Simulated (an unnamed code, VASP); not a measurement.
# ZnS: VASP beside the unnamed code

One calculation is typed for both programs; each brings its own data sets. How far apart do they land? The structure shown is the end of the unnamed-code relaxation below.

Program: the unnamed code. Level of theory: plane waves, with VASP 6.6.1 beside it; PBE. Results are calculated unless marked as measured.

### Step 1. Starting point

The structure is orthorhombic, space group Imm2 (No. 44). Conventional cell: a = 3.734 Å, b = 3.848 Å, c = 5.538 Å, α = 90.00°, β = 90.00°, γ = 90.00°. S has 4 Zn at 2.34 to 2.35 Å nearest. Nearest to Zn lie 4 S at 2.34 to 2.35 Å. Farther neighbours and most contacts between anions are not listed.

As a file:

```cif
data_structure
_symmetry_space_group_name_H-M 'Imm2'
_symmetry_Int_Tables_number 44
_cell_length_a 3.7338
_cell_length_b 3.8478
_cell_length_c 5.5378
_cell_angle_alpha 90.000
_cell_angle_beta 90.000
_cell_angle_gamma 90.000
_cell_volume 79.56
loop_
_atom_site_label
_atom_site_type_symbol
_atom_site_symmetry_multiplicity
_atom_site_Wyckoff_symbol
_atom_site_fract_x
_atom_site_fract_y
_atom_site_fract_z
_atom_site_occupancy
S1 S 2 a 0.50000 0.50000 0.49738 1
Zn1 Zn 2 b 0.50000 0.00000 0.25262 1
```

### Step 2. The unnamed code: relaxation, PBE

The unnamed code runs on its PAW soft_1 files.

This run makes the geometry at which the two programs are then compared.

The input, input.yaml:

```yaml
crystal:
  lattice:
    - [-0.0404170383, 2.6805929679, 2.7534312408]
    - [2.6805929679, -0.0404170383, 2.7534312408]
    - [2.6401759296, 2.6401759296, 0.0]
  atoms:
    - { symbol: S, position: [0.0017178417, 0.0017178417, -0.0017178417] }
    - { symbol: Zn, position: [0.7482821583, 0.7482821583, 0.7517178417] }
  conventional_axes: [[0, 0, 1], [1, -1, 0], [1, 1, -1]]
kpoints:
  mp_grid: { grid: [12, 12, 12] }
hamiltonian:
  xc: pbe
  pseudopotentials: { kind: paw, paw: { folder: soft_1 } }
scf:
  occupations: { method: fixed }
output:
  forces: true
  stress: true
  eigenvalues: true
relax:
  adjacent_minimum: "off"
  f_tol: 0.001
  max_steps: 60
  cell: { stress_tol: 0.01, fix: [a, angles] }
```

Command:

```sh
dft run input.yaml --threads 4 --pin off --max-ram 10240MiB --backend cpu --events-out ev --progress --plain --runs-dir out
```

Numbers of over 12 decimals in the logs are rounded to 6 here.

The program printed:

```text
Engine: dft, x86_64-unknown-linux-gnu
Pseudopotentials: kind: paw
Pseudopotential: S, paw, valence charge 6, recommended cutoff 420 eV (normal), soft_1/S.paw
Pseudopotential: Zn, paw, valence charge 12, recommended cutoff 420 eV (normal), soft_1/Zn.paw
Functional definition: PBE
  parameter kappa = 0.804
  parameter beta = 0.066725
  exchange = pbe_x(kappa = kappa, mu = beta*pi^2/3)
  correlation = pbe_c(beta = beta)
Crystal: 2 atoms, lattice volume = 39.561 Å³
Basis set: ecut = 420 eV, 769 PW (Γ), exchange–correlation on 54×54×50 points (8 copies of the dense FFT grid, shifted against one another)
Bands: 13, of which v1, the nominal top of the filled ones, is band 9 counted from 1 (8 counted from 0)
Symmetry: 4 space group operations
Space group: Imm2 (ITA 44), of the structure as read, at distance tolerance 3.4e-5 Å
k-points: 280 of 1728 (time reversal used)
Non-local potential: S, projectors of the file, l = 0: 2, l = 1: 2, l = 2: 1
Non-local potential: Zn, projectors of the file, l = 0: 2, l = 1: 2, l = 2: 3, l = 3: 1
PAW form: soft (Blöchl's): semilocal exchange-correlation on the pseudo side does not see the compensation charge
PAW one-centre angular grid: S, 110 points (default); XC on 64 Gauss nodes
PAW one-centre angular grid: Zn, 590 points (default); XC on 64 Gauss nodes
Initial density: superposition of atomic densities (chi_scale 0.1, normalization cell, long waves kept (reshape's long-wave potential 0.00 eV rms))
Initial wavefunctions: pseudopotential atomic-orbital guess
Functional: x = pbe(κ = 0.804, μ = 0.219515), c = pbe(β = 0.066725)
SCF iter   1: F=—  HF=-4222.819276 eV  |F-HF|=—  |Δ(HF+E_count)|=         —  Δρ=4.13e-2  dr2=4.12e-1  ethr=3.10e-3  ⟨swp⟩=5.2  Hψ=21792  notcnv=0  defer=539
preconditioner: auto → none  [insulator: Δε(μ)=2.184 eV  Ē_g=12.536 eV  n_scr=14 (ndim 8)  ℏωp=25.0 eV  f_vac=0.000  ε∞_Penn≈5.0]
SCF iter   2: F=—  HF=-4222.735798 eV  |F-HF|=—  |Δ(HF+E_count)|=   8.35e-2  Δρ=1.44e-2  dr2=4.56e-2  ethr=2.29e-3  ⟨swp⟩=2.0  Hψ=8678  notcnv=0  defer=545
SCF iter   3: F=—  HF=-4222.728190 eV  |F-HF|=—  |Δ(HF+E_count)|=   7.61e-3  Δρ=1.04e-2  dr2=2.11e-2  ethr=2.53e-4  ⟨swp⟩=2.0  Hψ=6443  notcnv=0  defer=557
SCF iter   4: F=—  HF=-4222.724764 eV  |F-HF|=—  |Δ(HF+E_count)|=   3.43e-3  Δρ=2.46e-3  dr2=1.73e-3  ethr=1.17e-4  ⟨swp⟩=2.0  Hψ=8680  notcnv=0  defer=560
SCF iter   5: F=—  HF=-4222.724698 eV  |F-HF|=—  |Δ(HF+E_count)|=   6.54e-5  Δρ=6.29e-4  dr2=8.89e-5  ethr=9.58e-6  ⟨swp⟩=2.2  Hψ=6146  notcnv=0  defer=560
SCF iter   6: F=—  HF=-4222.724733 eV  |F-HF|=—  |Δ(HF+E_count)|=   3.48e-5  Δρ=1.03e-4  dr2=1.99e-6  ethr=4.94e-7  ⟨swp⟩=2.7  Hψ=6372  notcnv=0  defer=311
SCF iter   7: F=-4222.724733 eV  HF=-4222.724733 eV  |F-HF|=2.88e-8  |Δ(HF+E_count)|=   2.55e-7  Δρ=1.10e-5  dr2=5.75e-8  ethr=5.56e-10  ⟨swp⟩=7.6  Hψ=27845  notcnv=0
SCF 1 converged in 7 iterations: F = -4222.724733 eV  dr2 = 5.75e-8
  greatest PAW one-centre occupation: 0.983 electrons in one spin orbital (limit 2), on the Zn atom at site 1 (counted from 0), in its partial waves of l = 2
relax step   1: F+E_penalty+E_count = -4222.72473313 eV  Δ(F+E_penalty+E_count) = +0.000e0 eV  max|allowed force component| = 6.150e-2 eV/Å  Δτ_max = 0.0000 Å  P = +1.392 GPa  Ω = 39.561 Å³  fix = [a, alpha, beta, gamma]  reactions: a +3.447 GPa  (7 SCF iters, dr2 threshold 1.00e-7 eV, accepted)
[...]
relax step   2: F+E_penalty+E_count = -4222.72517240 eV  Δ(F+E_penalty+E_count) = -4.393e-4 eV  max|allowed force component| = 4.201e-2 eV/Å  Δτ_max = 0.0015 Å  P = +1.141 GPa  Ω = 39.687 Å³  energy of the carried Pulay correction = -6.081e-5 eV  fix = [a, alpha, beta, gamma]  reactions: a +3.168 GPa  (4 SCF iters, dr2 threshold 2.00e-7 eV, accepted)
[...]
relax step   3: F+E_penalty+E_count = -4222.72535641 eV  Δ(F+E_penalty+E_count) = -1.840e-4 eV  max|allowed force component| = 4.074e-3 eV/Å  Δτ_max = 0.0029 Å  P = +0.948 GPa  Ω = 39.780 Å³  energy of the carried Pulay correction = -1.055e-4 eV  fix = [a, alpha, beta, gamma]  reactions: a +2.851 GPa  (4 SCF iters, dr2 threshold 1.91e-7 eV, accepted)
[...]
relax step   4: F+E_penalty+E_count = -4222.72535896 eV  Δ(F+E_penalty+E_count) = -2.545e-6 eV  max|allowed force component| = 1.896e-4 eV/Å  Δτ_max = 0.0005 Å  P = +0.947 GPa  Ω = 39.780 Å³  energy of the carried Pulay correction = -1.057e-4 eV  fix = [a, alpha, beta, gamma]  reactions: a +2.841 GPa  (5 SCF iters, dr2 threshold 1.04e-9 eV, accepted)
[...]
relax step   5: F+E_penalty+E_count = -4222.72546781 eV  Δ(F+E_penalty+E_count) = -1.089e-4 eV  max|allowed force component| = 1.841e-4 eV/Å  Δτ_max = 0.0000 Å  P = +0.947 GPa  Ω = 39.780 Å³  fix = [a, alpha, beta, gamma]  reactions: a +2.841 GPa  stress off target by 1.02e-3 GPa on what of the cell is left free  SCF on the basis re-selected at this cell (its energy is not comparable with the rows above)  (7 SCF iters)
basis re-selected at this cell: Δ(F+E_penalty+E_count) = -1.089e-4 eV, ΔP = -0.000 GPa vs the last step (what re-selecting the basis moved, of the pressure what is left beyond the Pulay correction that the steps carried, after the strain that the cell walked since its last selection, with what the two solves' SCF thresholds leave and, on support functions, any second-order correction that the steps lacked; it is no m [...]
SCF converged after 7 iterations
Free energy (F): -4222.725468 eV
Harris-Foulkes:  -4222.725468 eV  (|F-HF|=9.09e-13)
Internal energy: -4222.725468 eV  (E = F + TS)
E sigma→0 (E₀):  -4222.725468 eV
Fermi energy:    5.788183 eV
--- Per-component energies (eV) ---
  E_band       = 3.384881
  E_kinetic    = 252.999847
  E_local      = -2272.402174  (includes V_loc(G=0)·N_el)
  E_nonlocal   = 854.804487
  E_hartree    = 865.811442
  E_xc         = -167.272967
  E_vxc        = -133.622103  (∫ρ·V_xc dr)
  E_paw        = -2506.503394  (= ΣΔE_a)
  E_vpaw       = -430.017806  (= ΣTr[D̂ρ^β])
  E_aug_tail   = -0.000258  (compensation charges beyond the density's cutoff)
  E_ewald      = -1250.162450
  E_smearing   = -0.000000  (= −TS)
  E_closure    = 0.000000  (closes the sum)
  Σ components = -4222.725468   (vs F -4222.725468, Δ=0.00e0)
--- Forces (eV/Å), atoms counted from 1 ---
  atom   1  S      0.00000000     0.00000000    -0.00018414
  atom   2  Zn    -0.00000000     0.00000000     0.00018414
  max |Σ_I F_I| component: 1.31e-9 eV/Å
--- Stress (GPa, compression-positive) ---
        1.420047       1.421063       0.000000
        1.421063       1.420047      -0.000000
        0.000000      -0.000000      -0.000299
  P = ⅓ Tr σ = 0.9466 GPa (9.466 kbar)
--- Band table (eV; the first three rows and the last of 280) ---
  k-point 0: bands = [... 5 lower, -0.1479, 5.5763, 5.6221, 5.7882, 7.7153, 11.8508, 12.0604, 12.2564]
  k-point 1: bands = [... 5 lower, -0.1497, 5.1177, 5.5566, 5.5912, 8.1713, 11.9827, 12.0658, 12.2636]
  k-point 2: bands = [... 5 lower, -0.1531, 4.0493, 5.3878, 5.3892, 8.7898, 12.0614, 12.3000, 12.5168]
  k-point 279: bands = [... 5 lower, 0.0265, 1.0115, 3.4338, 3.7503, 9.1210, 10.0195, 16.3096, 17.5817]
--- Relaxed structure (4 steps of the walk, 4 accepted, 1 SCFs on fresh bases) ---
  F+E_penalty+E_count = -4222.72546781 eV   max|allowed force component| = 1.841e-4 eV/Å   (the final SCF, on the basis selected at the relaxed cell)
  cell:  # Å, volume = 39.7802 Å³
    - [-0.040319, 2.680494, 2.768888]
    - [2.680494, -0.040319, 2.768888]
    - [2.6401759296, 2.6401759296, 0.0]
  atoms:
    - { symbol: S, position: [0.00261957, 0.00261957, -0.00261957] }
    - { symbol: Zn, position: [0.747380, 0.747380, 0.752620] }
```

The job ended after 19 s (4 threads of Intel Xeon Platinum 8259CL at 2.50GHz (Skylake/Cascade Lake), shared host; peak memory 0.53 GiB).

### Step 3. VASP: single point, PBE, pair 1

The same cell, functional and mesh now go to VASP, with its own data sets.

Lines of VASP's logs that name or quote its potential files are left out.

The input, INCAR:

```
SYSTEM = ZnS
PREC = Accurate
ENCUT = 500
EDIFF = 1E-06
NELM = 120
ISMEAR = 0
SIGMA = 0.01
LREAL = .FALSE.
ALGO = Normal
GGA = PE
NBANDS = 15
LORBIT = 11
LWAVE = .FALSE.
LCHARG = .FALSE.
ISIF = 2
LASPH = .TRUE.
GGA_COMPAT = .FALSE.
EFERMI = MIDGAP
KPAR = 2
```

The input, POSCAR:

```
ZnS
1.0
   -0.0403185687      2.6804944983      2.7688877196
    2.6804944983     -0.0403185687      2.7688877196
    2.6401759296      2.6401759296      0.0000000000
S Zn
1 1
Direct
    0.0026195723      0.0026195723      0.9973804277
    0.7473804277      0.7473804277      0.7526195723
```

The input, KPOINTS:

```
Automatic mesh
0
Gamma
12 12 12
0 0 0
```

PAW data sets: S and Zn (PBE family, release 64).

Command:

```sh
mpirun -np 2 vasp_std
```

The program printed:

```text
[banner, memory and clock lines left out]
running    2 mpi-ranks, on    1 nodes
 distrk:  each k-point on    1 cores,    2 groups
 distr:  one band on    1 cores,    1 groups

 POSCAR found type information on POSCAR S Zn
 POSCAR found :  2 types and       2 ions
 LDA part: xc-table for (Slater+PW92), standard interpolation
 POSCAR, INCAR and KPOINTS ok, starting setup
 FFT: planning ... GRIDC
 FFT: planning ... GRID_SOFT
 FFT: planning ... GRID
 WAVECAR not read
 entering main loop
       N       E                     dE             d eps       ncg     rms          rms(c)
DAV:   1     0.811807889465E+02    0.81181E+02   -0.84258E+03  8400   0.138E+03
DAV:   2    -0.195266734367E+01   -0.83133E+02   -0.77774E+02  9380   0.260E+02
DAV:   3    -0.721425037774E+01   -0.52616E+01   -0.52337E+01 10465   0.626E+01
DAV:   4    -0.726961671225E+01   -0.55366E-01   -0.55348E-01 10213   0.675E+00
DAV:   5    -0.727025583674E+01   -0.63912E-03   -0.63910E-03 10661   0.696E-01    0.676E+00
DAV:   6    -0.686067270030E+01    0.40958E+00   -0.79005E-01 12774   0.318E+01    0.527E+00
DAV:   7    -0.684142832649E+01    0.19244E-01   -0.26770E-01  9849   0.481E+00    0.271E+00
DAV:   8    -0.684075484139E+01    0.67349E-03   -0.53214E-03 10405   0.823E-01    0.730E-01
DAV:   9    -0.684102048637E+01   -0.26564E-03   -0.12327E-03 10262   0.292E-01    0.962E-02
DAV:  10    -0.684118566779E+01   -0.16518E-03   -0.19475E-04  9808   0.135E-01    0.477E-02
DAV:  11    -0.684118303207E+01    0.26357E-05   -0.30632E-05 10766   0.818E-02    0.693E-03
DAV:  12    -0.684118380194E+01   -0.76988E-06   -0.36270E-06  9807   0.231E-02
   1 F= -.68411838E+01 E0= -.68411838E+01  d E =0.000000E+00
```

OUTCAR, selected parts (step 3):

```text
ion  position               nearest neighbor table
   1  0.003  0.003  0.997-   2 2.34   2 2.34   2 2.35   2 2.35
   2  0.747  0.747  0.753-   1 2.34   1 2.34   1 2.35   1 2.35

  LATTYP: Found a body centered orthorhombic cell.
 ALAT       =     3.7337726067
 B/A-ratio  =     1.0305423349
 C/A-ratio  =     1.4831581948

 Subroutine GETGRP returns: Found  4 space group operations
 (whereof  4 operations were pure point group operations)

The static configuration has the point symmetry C_2v.

 Found    280 irreducible k-points:

   k-points           NKPTS =    280   k-points in BZ     NKDIM =    280   number of bands    NBANDS=     15

   dimension x,y,z NGX =    28 NGY =   28 NGZ =   28
   dimension x,y,z NGXF=    56 NGYF=   56 NGZF=   56

   ENCUT  =  500.0 eV  36.75 Ry    6.06 a.u.   7.03  7.03  6.81*2*pi/ulx,y,z

   NELECT =      18.0000    total number of electrons

 k-points in reciprocal lattice and weights: Automatic mesh
   0.00000000  0.00000000  0.00000000       0.001
   0.08333333 -0.00000000  0.00000000       0.002
   0.16666667 -0.00000000  0.00000000       0.002
   0.25000000 -0.00000000  0.00000000       0.002
   0.33333333 -0.00000000  0.00000000       0.002
   0.41666667 -0.00000000  0.00000000       0.002
   0.50000000 -0.00000000  0.00000000       0.001
   0.08333333  0.08333333  0.00000000       0.001
   0.16666667  0.08333333  0.00000000       0.002
[...]
0.25000000  0.25000000  0.50000000       0.001
  -0.25000000  0.25000000  0.50000000       0.001

 average (electrostatic) potential at core
       1 -88.6314       2 -36.3156

 E-fermi :   3.1219

 k-point     1 :       0.0000    0.0000    0.0000
  band No.  band energies     occupation
    ...
      5      -3.7939      2.00000
      6      -3.7842      2.00000
      7       1.9432      2.00000
      8       1.9876      2.00000
      9       2.1544      2.00000
     10       4.0895      0.00000
     11       8.2432      0.00000
     12       8.4547      0.00000
     13       8.6509      0.00000
     14      13.4541      0.00000
    ...

 k-point     2 :       0.0833   -0.0000    0.0000
  band No.  band energies     occupation
    ...
      5      -3.7945      2.00000
      6      -3.7852      2.00000
      7       1.3811      2.00000
      8       1.8894      2.00000
      9       2.0931      2.00000
     10       4.5710      0.00000
     11       8.2229      0.00000
     12       8.5334      0.00000
     13       8.7665      0.00000
     14      13.1689      0.00000
    ...

 k-point     3 :       0.1667   -0.0000    0.0000
  band No.  band energies     occupation
    ...
      5      -3.7945      2.00000
      6      -3.7865      2.00000
      7       0.2899      2.00000
      8       1.7096      2.00000
      9       1.9343      2.00000
     10       5.2462      0.00000
     11       8.3091      0.00000
     12       8.7885      0.00000
     13       9.0383      0.00000
     14      12.7806      0.00000
    ...

  Total        0.3891914      0.3891914      0.0388908      0.3520405      0.0000000      0.0000000
  in kB       15.6749771     15.6749771      1.5663571     14.1786969      0.0000000      0.0000000
  external PRESSURE =      10.9721038 kB  Pullay stress =       0.0000000 kB

  energy-cutoff  :      500.00
  volume of cell :       39.78
      direct lattice vectors                 reciprocal lattice vectors
    -0.040318569  2.680494498  2.768887720    -0.183768597  0.183768597  0.180577925
     2.680494498 -0.040318569  2.768887720     0.183768597 -0.183768597  0.180577925
     2.640175930  2.640175930  0.000000000     0.189381319  0.189381319 -0.180577925

 POSITION                                       TOTAL-FORCE (eV/Angst)
 -----------------------------------------------------------------------------------
      2.64018      2.64018      0.01451         0.000000      0.000000      0.000448
      3.96026      3.96026      4.13882        -0.000000     -0.000000     -0.000448
 -----------------------------------------------------------------------------------
    total drift:                               -0.000000     -0.000000     -0.000034

  FREE ENERGIE OF THE ION-ELECTRON SYSTEM (eV)
  ---------------------------------------------------
  free  energy   TOTEN  =        -6.8411838019 eV

  energy  without entropy=       -6.8411838019  energy(sigma->0) =       -6.84118380

 total charge
# of ion       s       p       d       tot
------------------------------------------
    1        1.315   2.432   0.000   3.748
    2        0.517   0.468   9.799  10.784
--------------------------------------------------
tot          1.833   2.900   9.799  14.532

[... 3 further parts left out ...]
```

The run ends at a pressure of 1.10 GPa, with forces up to 4.5e-4 eV/Å.

### Step 4. Comparison

Known differences besides the potentials themselves: fixed occupations in the unnamed code, narrow Gaussian smearing in VASP; the cutoff is 420 eV in the unnamed code and 500 eV in VASP; the unnamed code's pressure holds a Pulay correction, VASP's none. Total energies have different zeros and are not compared.

Compared:

```tsv
quantity	unnamed code	VASP	difference
pressure (GPa)	0.95	1.10	-0.15
gap on the k mesh (eV)	1.927	1.935	-0.008
```

A gap on the mesh is an upper bound, since the band edges may lie between its points.

### Step 5. The unnamed code: relaxation, PBE

This run makes the geometry at which the two programs are then compared. The cell compared in this pair holds 39.59 Å³, against 39.78 Å³ for the pair before.

The structure compared here is the end of the unnamed-code relaxation.

input.yaml, the sections that differ from step 2:

```yaml
crystal:
  lattice:
    - [-0.053927723, 2.6668853441, 2.7688877196]
    - [2.6668853441, -0.053927723, 2.7688877196]
    - [2.612957621, 2.612957621, 0.0]
  atoms:
    - { symbol: S, position: [0.0026195723, 0.0026195723, -0.0026195723] }
    - { symbol: Zn, position: [0.7473804277, 0.7473804277, 0.7526195723] }
  conventional_axes: [[0, 0, 1], [1, -1, 0], [1, 1, -1]]
# kpoints, hamiltonian, scf, output, relax: as in step 2
```

Command:

```sh
dft run input.yaml --threads 4 --pin off --max-ram 10240MiB --backend cpu --events-out ev --progress --plain --runs-dir out
```

The program printed:

```text
[...]
Crystal: 2 atoms, lattice volume = 39.370 Å³
Basis set: ecut = 420 eV, 769 PW (Γ), exchange–correlation on 54×54×50 points (8 copies of the dense FFT grid, shifted against one another)
Bands: 13, of which v1, the nominal top of the filled ones, is band 9 counted from 1 (8 counted from 0)
Symmetry: 4 space group operations
[...]
k-points: 280 of 1728 (time reversal used)
[...]
--- Relaxed structure (4 steps of the walk, 4 accepted, 1 SCFs on fresh bases) ---
[...]
cell:  # Å, volume = 39.5851 Å³
    - [-0.053860, 2.666818, 2.784145]
    - [2.666818, -0.053860, 2.784145]
    - [2.612957621, 2.612957621, -4.7184427676656096e-11]
  atoms:
    - { symbol: S, position: [0.00353692, 0.00353692, -0.00353692] }
    - { symbol: Zn, position: [0.746463, 0.746463, 0.753537] }
[key lines of the parts left out:]
SCF converged after 7 iterations
Free energy (F): -4222.716884 eV
Fermi energy:    5.898415 eV
P = ⅓ Tr σ = 1.2840 GPa (12.840 kbar)
```

Wall time 20 s (4 threads of Intel Xeon Platinum 8259CL at 2.50GHz (Skylake/Cascade Lake), shared host); peak memory 0.53 GiB.

### Step 6. VASP: single point, PBE, pair 2

The same cell, functional and mesh now go to VASP, with its own data sets.

INCAR is that of step 3.

The input, POSCAR:

```
ZnS
1.0
   -0.0538600700      2.6668176911      2.7841446259
    2.6668176911     -0.0538600700      2.7841446259
    2.6129576210      2.6129576210      0.0000000000
S Zn
1 1
Direct
    0.0035369220      0.0035369220      0.9964630780
    0.7464630780      0.7464630780      0.7535369220
```

KPOINTS is that of step 3.

Command:

```sh
mpirun -np 2 vasp_std
```

The program printed:

```text
[... set-up lines as in an earlier step ...]
 entering main loop
       N       E                     dE             d eps       ncg     rms          rms(c)
DAV:   1     0.809497709984E+02    0.80950E+02   -0.84586E+03  8408   0.138E+03
DAV:   2    -0.195292417801E+01   -0.82903E+02   -0.77560E+02  9338   0.260E+02
DAV:   3    -0.720721092557E+01   -0.52543E+01   -0.52261E+01 10542   0.625E+01
DAV:   4    -0.726261190036E+01   -0.55401E-01   -0.55382E-01 10227   0.675E+00
[...]
DAV:  10    -0.683242837149E+01   -0.16312E-03   -0.19400E-04  9906   0.130E-01    0.461E-02
DAV:  11    -0.683242598278E+01    0.23887E-05   -0.29509E-05 10598   0.761E-02    0.747E-03
DAV:  12    -0.683242670179E+01   -0.71902E-06   -0.35403E-06  9919   0.230E-02
   1 F= -.68324267E+01 E0= -.68324267E+01  d E =0.000000E+00
```

(Part 1 of 2 ends here.)

[Lines on the potential files, build, host, timing and source positions are cut from VASP's logs without a mark.]

[Logs are printed without paths, hosts, clocks, repeated set-up lines and the standing remarks that a program may print on its own settings, such as how far it seeks lower states.]

[Hosts, paths, dates, database ids (printed as entryN), source tags and the programs' standing remarks are cut or masked in the printed files.]

[VASP runs that did not converge can be left out without a line of their own.]
